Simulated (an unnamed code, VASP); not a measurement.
# YNi5: VASP beside the unnamed code, part 2 of 2

One calculation is typed for both programs; each brings its own data sets. How far apart do they land? The cell is taken from a series of runs on this material, whose earlier steps may have relaxed, scaled, displaced or heated it; both programs get it as it stands.

VASP 6.6.1 and the unnamed code.

So far: The starting structure; the unnamed code: relaxation of cell and atoms, PBE.

### 3. VASP: relaxation of cell and atoms, PBE

Level of this step: PBE, spin-polarised from a ferromagnetic start; plane waves and PAW (Y_sv, Ni) (VASP).

The same cell, functional, mesh and smearing now go to VASP, with its own data sets.

Lines of VASP's logs that name or quote its potential files are left out.

Input file INCAR:

```
SYSTEM = YNi5
PREC = Accurate
ENCUT = 600
EDIFF = 1E-07
NELM = 200
ISMEAR = 1
SIGMA = 0.25
LREAL = .FALSE.
ALGO = Normal
GGA = PE
NBANDS = 42
ISPIN = 2
MAGMOM = -0.04 0.4 0.4 0.4 0.3 0.3
LASPH = .TRUE.
LMAXMIX = 4
LORBIT = 11
LWAVE = .FALSE.
LCHARG = .FALSE.
ISIF = 3
IBRION = 2
NSW = 80
EDIFFG = -0.005
GGA_COMPAT = .FALSE.
NELMIN = 4
KPAR = 2
```

Input file POSCAR:

```
YNi5
1.0
    4.8800000000      0.0000000000      0.0000000000
   -2.4400000000      4.2262040000      0.0000000000
    0.0000000000      0.0000000000      3.9800000000
Y Ni
1 5
Direct
    0.0000000000      0.0000000000      0.0000000000
    0.5000000000      0.0000000000      0.5000000000
    0.5000000000      0.5000000000      0.5000000000
    0.0000000000      0.5000000000      0.5000000000
    0.3333332939      0.6666665878      0.0000000000
    0.6666667061      0.3333334122      0.0000000000
```

Input file KPOINTS:

```
Automatic mesh
0
Gamma
6 6 8
0 0 0
```

The projector-augmented-wave data sets are Y_sv and Ni (PBE family, release 64).

Launch:

```console
> mpirun -np 2 vasp_std
```

Numbers of over 12 decimals in the logs are rounded to 6 here.

Output:

```text
[banner, memory and clock lines left out]
running    2 mpi-ranks, on    1 nodes
 distrk:  each k-point on    1 cores,    2 groups
 distr:  one band on    1 cores,    1 groups

 POSCAR found type information on POSCAR Y Ni
 POSCAR found :  2 types and       6 ions
 LDA part: xc-table for (Slater+PW92), standard interpolation
 POSCAR, INCAR and KPOINTS ok, starting setup
 FFT: planning ... GRIDC
 FFT: planning ... GRID_SOFT
 FFT: planning ... GRID
 WAVECAR not read
 entering main loop
       N       E                     dE             d eps       ncg     rms          rms(c)
DAV:   1     0.495647932359E+03    0.49565E+03   -0.29966E+04  5880   0.213E+03
DAV:   2     0.173293954622E+01   -0.49391E+03   -0.47198E+03  5880   0.430E+02
DAV:   3    -0.396076158046E+02   -0.41341E+02   -0.38333E+02  6492   0.147E+02
DAV:   4    -0.414138446288E+02   -0.18062E+01   -0.17872E+01  9034   0.253E+01
DAV:   5    -0.414477888845E+02   -0.33944E-01   -0.33909E-01  7684   0.300E+00    0.490E+01
DAV:   6    -0.458596579154E+02   -0.44119E+01   -0.77488E+01  6656   0.118E+02    0.308E+01
DAV:   7    -0.383920369198E+02    0.74676E+01   -0.40867E+01  7014   0.111E+02    0.238E+01
DAV:   8    -0.369440508835E+02    0.14480E+01   -0.11438E+01  7896   0.752E+01    0.215E+01
DAV:   9    -0.358554575793E+02    0.10886E+01   -0.83610E+00  8206   0.412E+01    0.108E+01
DAV:  10    -0.357190675451E+02    0.13639E+00   -0.15447E+00  7830   0.209E+01    0.341E+00
DAV:  11    -0.357307496175E+02   -0.11682E-01   -0.34058E-01  7024   0.827E+00    0.158E+00
DAV:  12    -0.357294470356E+02    0.13026E-02   -0.43064E-02  6878   0.332E+00    0.632E-01
DAV:  13    -0.357324167169E+02   -0.29697E-02   -0.74756E-03  8836   0.115E+00    0.645E-01
DAV:  14    -0.357341067011E+02   -0.16900E-02   -0.28832E-03  6872   0.733E-01    0.573E-01
DAV:  15    -0.357290057663E+02    0.51009E-02   -0.54842E-03  6828   0.952E-01    0.524E-01
DAV:  16    -0.357267457045E+02    0.22601E-02   -0.37180E-03  7412   0.611E-01    0.374E-01
DAV:  17    -0.357257014406E+02    0.10443E-02   -0.34550E-03  7296   0.609E-01    0.197E-01
DAV:  18    -0.357255630763E+02    0.13836E-03   -0.16111E-03  8878   0.636E-01    0.119E-01
DAV:  19    -0.357255842438E+02   -0.21168E-04   -0.32194E-04  7032   0.181E-01    0.611E-02
DAV:  20    -0.357255683916E+02    0.15852E-04   -0.31711E-05  9216   0.106E-01    0.208E-02
DAV:  21    -0.357255691589E+02   -0.76734E-06   -0.78388E-06  8758   0.289E-02    0.142E-02
DAV:  22    -0.357255671062E+02    0.20528E-05   -0.90858E-06  6838   0.355E-02    0.604E-03
DAV:  23    -0.357255670696E+02    0.36599E-07   -0.10716E-06  7342   0.149E-02    0.295E-03
DAV:  24    -0.357255670090E+02    0.60506E-07   -0.29234E-07  4038   0.569E-03
   1 F= -.35725567E+02 E0= -.35719394E+02  d E =-.357256E+02  mag=     0.0000
[...]
2 F= -.35727259E+02 E0= -.35721168E+02  d E =-.169196E-02  mag=     0.0007
[...]
3 F= -.35727913E+02 E0= -.35721779E+02  d E =-.234564E-02  mag=     0.0007
[...]
4 F= -.35727910E+02 E0= -.35721777E+02  d E =-.234344E-02  mag=     0.0031
[...]
5 F= -.35728381E+02 E0= -.35722393E+02  d E =-.470218E-03  mag=     0.0177
 trial-energy change:   -0.000470  1 .order   -0.000474   -0.000796   -0.000152
 step:   1.1549(harm=  1.1451)  dis= 0.00000  next Energy=   -35.728399 (dE=-0.489E-03)
 bond charge predicted
       N       E                     dE             d eps       ncg     rms          rms(c)
DAV:   1    -0.357286605662E+02   -0.27987E-03   -0.56781E-03  6290   0.518E-01    0.181E-01
DAV:   2    -0.357288553189E+02   -0.19475E-03   -0.26871E-03  6896   0.639E-01    0.227E-01
DAV:   3    -0.357284879488E+02    0.36737E-03   -0.12887E-03  6856   0.662E-01    0.115E-01
DAV:   4    -0.357284379639E+02    0.49985E-04   -0.44944E-04  6762   0.438E-01    0.567E-02
DAV:   5    -0.357284261021E+02    0.11862E-04   -0.82435E-05  8072   0.145E-01    0.402E-02
DAV:   6    -0.357284386455E+02   -0.12543E-04   -0.18037E-05  6964   0.402E-02    0.459E-02
DAV:   7    -0.357284021843E+02    0.36461E-04   -0.65141E-05  6686   0.995E-02    0.316E-02
DAV:   8    -0.357283944012E+02    0.77831E-05   -0.28301E-05  7562   0.498E-02    0.172E-02
DAV:   9    -0.357283944186E+02   -0.17395E-07   -0.50945E-06  6914   0.184E-02    0.101E-02
DAV:  10    -0.357283948562E+02   -0.43758E-06   -0.11673E-06  8120   0.100E-02    0.545E-03
DAV:  11    -0.357283949258E+02   -0.69576E-07   -0.18679E-07  4248   0.349E-03
   6 F= -.35728395E+02 E0= -.35722440E+02  d E =-.484478E-03  mag=    -0.0001
 curvature:  -0.65 expect dE=-0.207E-05 dE for cont linesearch -0.311E-07
 trial: gam= 0.01815 g(F)=  0.141E-42 g(S)=  0.319E-05 ort = 0.683E-05 (trialstep = 0.973E+00)
 search vector abs. value=  0.376E-05
 reached required accuracy - stopping structural energy minimisation
```

Hardware: 2 MPI ranks of Intel Xeon Platinum 8488C (Sapphire Rapids), shared host.

Parts of OUTCAR (step 3):

```text
ion  position               nearest neighbor table
   1  0.000  0.000  0.000-   5 2.82   6 2.82   6 2.82   5 2.82   6 2.82   5 2.82   2 3.15   2 3.15
                             2 3.15   2 3.15   4 3.15   4 3.15   4 3.15   3 3.15   3 3.15   4 3.15
   2  0.500  0.000  0.500-   5 2.44   6 2.44   5 2.44   6 2.44   3 2.44   4 2.44   3 2.44   4 2.44
                             1 3.15   1 3.15   1 3.15   1 3.15
   3  0.500  0.500  0.500-   5 2.44   6 2.44   5 2.44   6 2.44   4 2.44   4 2.44   2 2.44   2 2.44
                             1 3.15   1 3.15   1 3.15   1 3.15
   4  0.000  0.500  0.500-   5 2.44   6 2.44   5 2.44   6 2.44   3 2.44   3 2.44   2 2.44   2 2.44
                             1 3.15   1 3.15   1 3.15   1 3.15
   5  0.333  0.667  0.000-   4 2.44   4 2.44   3 2.44   3 2.44   2 2.44   2 2.44   6 2.82   6 2.82
                             1 2.82   1 2.82   1 2.82   6 2.82
   6  0.667  0.333  0.000-   4 2.44   4 2.44   3 2.44   3 2.44   2 2.44   2 2.44   5 2.82   5 2.82
                             1 2.82   1 2.82   1 2.82   5 2.82

  LATTYP: Found a hexagonal cell.
 ALAT       =     4.8800000000
 C/A-ratio  =     0.8155737705

 Subroutine GETGRP returns: Found 24 space group operations
 (whereof 24 operations were pure point group operations)

The static configuration has the point symmetry D_6h.

 Found     35 irreducible k-points:

   k-points           NKPTS =     35   k-points in BZ     NKDIM =     35   number of bands    NBANDS=     42

   dimension x,y,z NGX =    40 NGY =   40 NGZ =   32
   dimension x,y,z NGXF=    80 NGYF=   80 NGZF=   64

   ENCUT  =  600.0 eV  44.10 Ry    6.64 a.u.   9.75  9.75  7.95*2*pi/ulx,y,z

   NELECT =      61.0000    total number of electrons

 k-points in reciprocal lattice and weights: Automatic mesh
   0.00000000  0.00000000  0.00000000       0.003
   0.16666667  0.00000000  0.00000000       0.021
   0.33333333  0.00000000  0.00000000       0.021
   0.50000000  0.00000000  0.00000000       0.010
   0.16666667  0.16666667  0.00000000       0.021
   0.33333333  0.16666667  0.00000000       0.042
   0.33333333  0.33333333  0.00000000       0.007
   0.00000000  0.00000000  0.12500000       0.007
   0.16666667  0.00000000  0.12500000       0.042
[...]
0.33333333  0.16666667  0.50000000       0.042
   0.33333333  0.33333333  0.50000000       0.007

 average (electrostatic) potential at core
       1 -32.7470       2 -83.8210       3 -83.8210       4 -83.8210       5 -83.6795
       6 -83.6795

 E-fermi :   7.3239

 spin component 1
 k-point     1 :       0.0000    0.0000    0.0000
  band No.  band energies     occupation
    ...
     23       6.4975      1.00002
     24       6.4975      1.00002
     25       6.5520      1.00006
     26       6.7532      1.00289
     27       6.7532      1.00289
     28       7.4677      0.09143
     29       7.4677      0.09142
     30       7.5099      0.02577
     31       8.6179     -0.00000
     32       8.8040     -0.00000
    ...

 k-point     2 :       0.1667    0.0000    0.0000
  band No.  band energies     occupation
    ...
     25       6.5394      1.00004
     26       6.7122      1.00146
     27       6.7414      1.00239
     28       7.0470      1.03299
     29       7.2468      0.74783
     30       7.4674      0.09204
     31       7.5035      0.03391
     32       8.7077     -0.00000
     33       8.7627     -0.00000
     34       9.0385     -0.00000
    ...

 k-point     3 :       0.3333    0.0000    0.0000
  band No.  band energies     occupation
    ...
     26       6.5382      1.00004
     27       6.6294      1.00031
     28       6.6940      1.00106
     29       6.7698      1.00374
     30       6.8894      1.01691
     31       7.4670      0.09288
     32       7.9586     -0.00097
     33       8.8588     -0.00000
     34       9.3087     -0.00000
     35      10.1980     -0.00000
    ...

 k-point     4 :       0.5000    0.0000    0.0000
  band No.  band energies     occupation
    ...
     26       6.4765      1.00001
     27       6.5773      1.00010
     28       6.5897      1.00013
     29       6.5992      1.00016
     30       6.8095      1.00660
     31       7.4669      0.09312
     32       7.7151     -0.02470
     33       8.9636     -0.00000
     34       9.4165     -0.00000
     35      10.0872     -0.00000
    ...

 k-point     5 :       0.1667    0.1667    0.0000
  band No.  band energies     occupation
    ...
     26       6.6269      1.00029
     27       6.6568      1.00053
     28       6.6917      1.00102
     29       6.8326      1.00893
     30       7.1924      0.88406
     31       7.4661      0.09460
     32       7.7458     -0.01909
     33       9.0697     -0.00000
     34       9.2856     -0.00000
     35      10.2490     -0.00000
    ...

 k-point     6 :       0.3333    0.1667    0.0000
  band No.  band energies     occupation
    ...
     26       6.5027      1.00002
     27       6.5390      1.00004
     28       6.5880      1.00013
     29       6.7331      1.00209
     30       6.8630      1.01281
     31       7.3914      0.28075
     32       7.4644      0.09777
     33       9.1065     -0.00000
     34       9.5741     -0.00000
     35      10.2321     -0.00000
    ...

  Total       -0.0076550     -0.0076550     -0.0167225      0.0000000      0.0000000      0.0000000
  in kB       -0.1502400     -0.1502400     -0.3282021      0.0000000      0.0000000      0.0000000
  external PRESSURE =      -0.2095607 kB  Pullay stress =       0.0000000 kB

  energy-cutoff  :      600.00
  volume of cell :       81.63
      direct lattice vectors                 reciprocal lattice vectors
     4.882673317  0.000000000  0.000000000     0.204805838  0.118244705  0.000000000
    -2.441336659  4.228519161  0.000000000    -0.000000000  0.236489410  0.000000000
    -0.000000000 -0.000000000  3.953884465    -0.000000000 -0.000000000  0.252915837

 POSITION                                       TOTAL-FORCE (eV/Angst)
 -----------------------------------------------------------------------------------
     -0.00000     -0.00000      0.00000         0.000000      0.000000      0.000000
      2.44134     -0.00000      1.97694         0.000000      0.000000      0.000000
      1.22067      2.11426      1.97694         0.000000      0.000000      0.000000
     -1.22067      2.11426      1.97694         0.000000      0.000000      0.000000
     -0.00000      2.81901      0.00000        -0.000000     -0.000000     -0.000000
      2.44134      1.40951      0.00000         0.000000      0.000000      0.000000
 -----------------------------------------------------------------------------------
    total drift:                               -0.000000     -0.000000     -0.000000

  FREE ENERGIE OF THE ION-ELECTRON SYSTEM (eV)
  ---------------------------------------------------
  free  energy   TOTEN  =       -35.7283949258 eV

  energy  without entropy=      -35.7105312161  energy(sigma->0) =      -35.72244036

 reached required accuracy - stopping structural energy minimisation

 total charge
# of ion       s       p       d       f       tot
--------------------------------------------------
    1        2.218   6.398   0.990   0.054   9.660
    2        0.531   0.468   8.328   0.000   9.327
    3        0.531   0.468   8.328   0.000   9.327
    4        0.531   0.468   8.328   0.000   9.327
    5        0.529   0.449   8.375   0.000   9.352
    6        0.529   0.449   8.375   0.000   9.352
--------------------------------------------------
tot          4.868   8.701  42.724   0.054  56.347

 magnetization (x)
# of ion       s       p       d       f       tot
--------------------------------------------------
    1       -0.000  -0.000  -0.000  -0.000  -0.000
    2       -0.000  -0.000   0.000   0.000   0.000
    3       -0.000  -0.000   0.000   0.000   0.000
    4       -0.000  -0.000   0.000   0.000   0.000
    5        0.000  -0.000   0.000   0.000   0.000
    6        0.000  -0.000   0.000   0.000   0.000
--------------------------------------------------
tot         -0.000  -0.000   0.000  -0.000   0.000

[... 6 further parts left out ...]
```

CONTCAR:

```
YNi5
   1.00000000000000
     4.8826733173932855    0.0000000000000000    0.0000000000000000
    -2.4413366586966427    4.2285191608230850    0.0000000000000000
    -0.0000000000000000   -0.0000000000000000    3.9538844649600535
  Y               Ni
     1     5
Direct
     0.0000000000000000    0.0000000000000000    0.0000000000000000
     0.5000000000000000    0.0000000000000000    0.5000000000000000
     0.5000000000000000    0.5000000000000000    0.5000000000000000
     0.0000000000000000    0.5000000000000000    0.5000000000000000
     0.3333332938999973    0.6666665878000018    0.0000000000000000
     0.6666667061000027    0.3333334121999982    0.0000000000000000
```

The moments of VASP's start collapse, so its state is non-magnetic.

### 4. Differences

Known differences besides the potentials themselves: VASP starts from the moments at which the unnamed code ended; the data sets hold 101 valence electrons in the unnamed code (on its default PAW (the set named soft_2) files) and 61 in VASP; the cutoff is 420 eV in the unnamed code and 600 eV in VASP; the unnamed code adds a Pulay correction to the stress that steers its cell, VASP none; site moments are counted in spheres of each program's own size. Total energies have different zeros and are not compared.

Both answers:

```tsv
quantity	unnamed code	VASP	difference
volume (Å³)	81.90	81.63	+0.32 %
edge a after relaxation, in the typed setting (Å)	4.886	4.883	+0.07 %
edge c after relaxation, in the typed setting (Å)	3.961	3.954	+0.18 %
total moment (μB)	1.59	0.00	+1.59
moment on Ni2 (μB)	0.40	0.00	+0.40
moment on Ni3 (μB)	0.40	0.00	+0.40
moment on Ni4 (μB)	0.40	0.00	+0.40
moment on Ni5 (μB)	0.30	0.00	+0.30
moment on Ni6 (μB)	0.30	0.00	+0.30
```

The two runs ended with unlike total or site moments, perhaps in different magnetic states; the other differences may follow from that, so they don't measure the programs' precision.

### 5. Outcome

```json
{
  "difference in total moment (relaxation of cell and atoms, PBE)": "1.6 μB"
}
```

What this shows: The difference in total moment is 1.6 μB (relaxation of cell and atoms, PBE). The data sets hold unlike numbers of valence electrons (101 in the unnamed code and 61 in VASP), so part of the differences may come from the potentials. The relaxation of cell and atoms, PBE pair compares unlike magnetic states, so its differences don't measure the programs. The runs of the relaxation of cell and atoms, PBE pair ended with unlike moments, so it says little about numerical agreement. What causes the difference of the relaxation of cell and atoms, PBE pair stays open here. How closely two codes agree says nothing of how well the functional describes the real material.

[Lines on the potential files, build, host, timing and source positions are cut from VASP's logs without a mark.]

[Logs are printed without paths, hosts, clocks, repeated set-up lines and the standing remarks that a program may print on its own settings, such as how far it seeks lower states.]

[Hosts, paths, dates, database ids (printed as entryN), source tags and the programs' standing remarks are cut or masked in the printed files.]

[VASP runs that did not converge can be left out without a line of their own.]
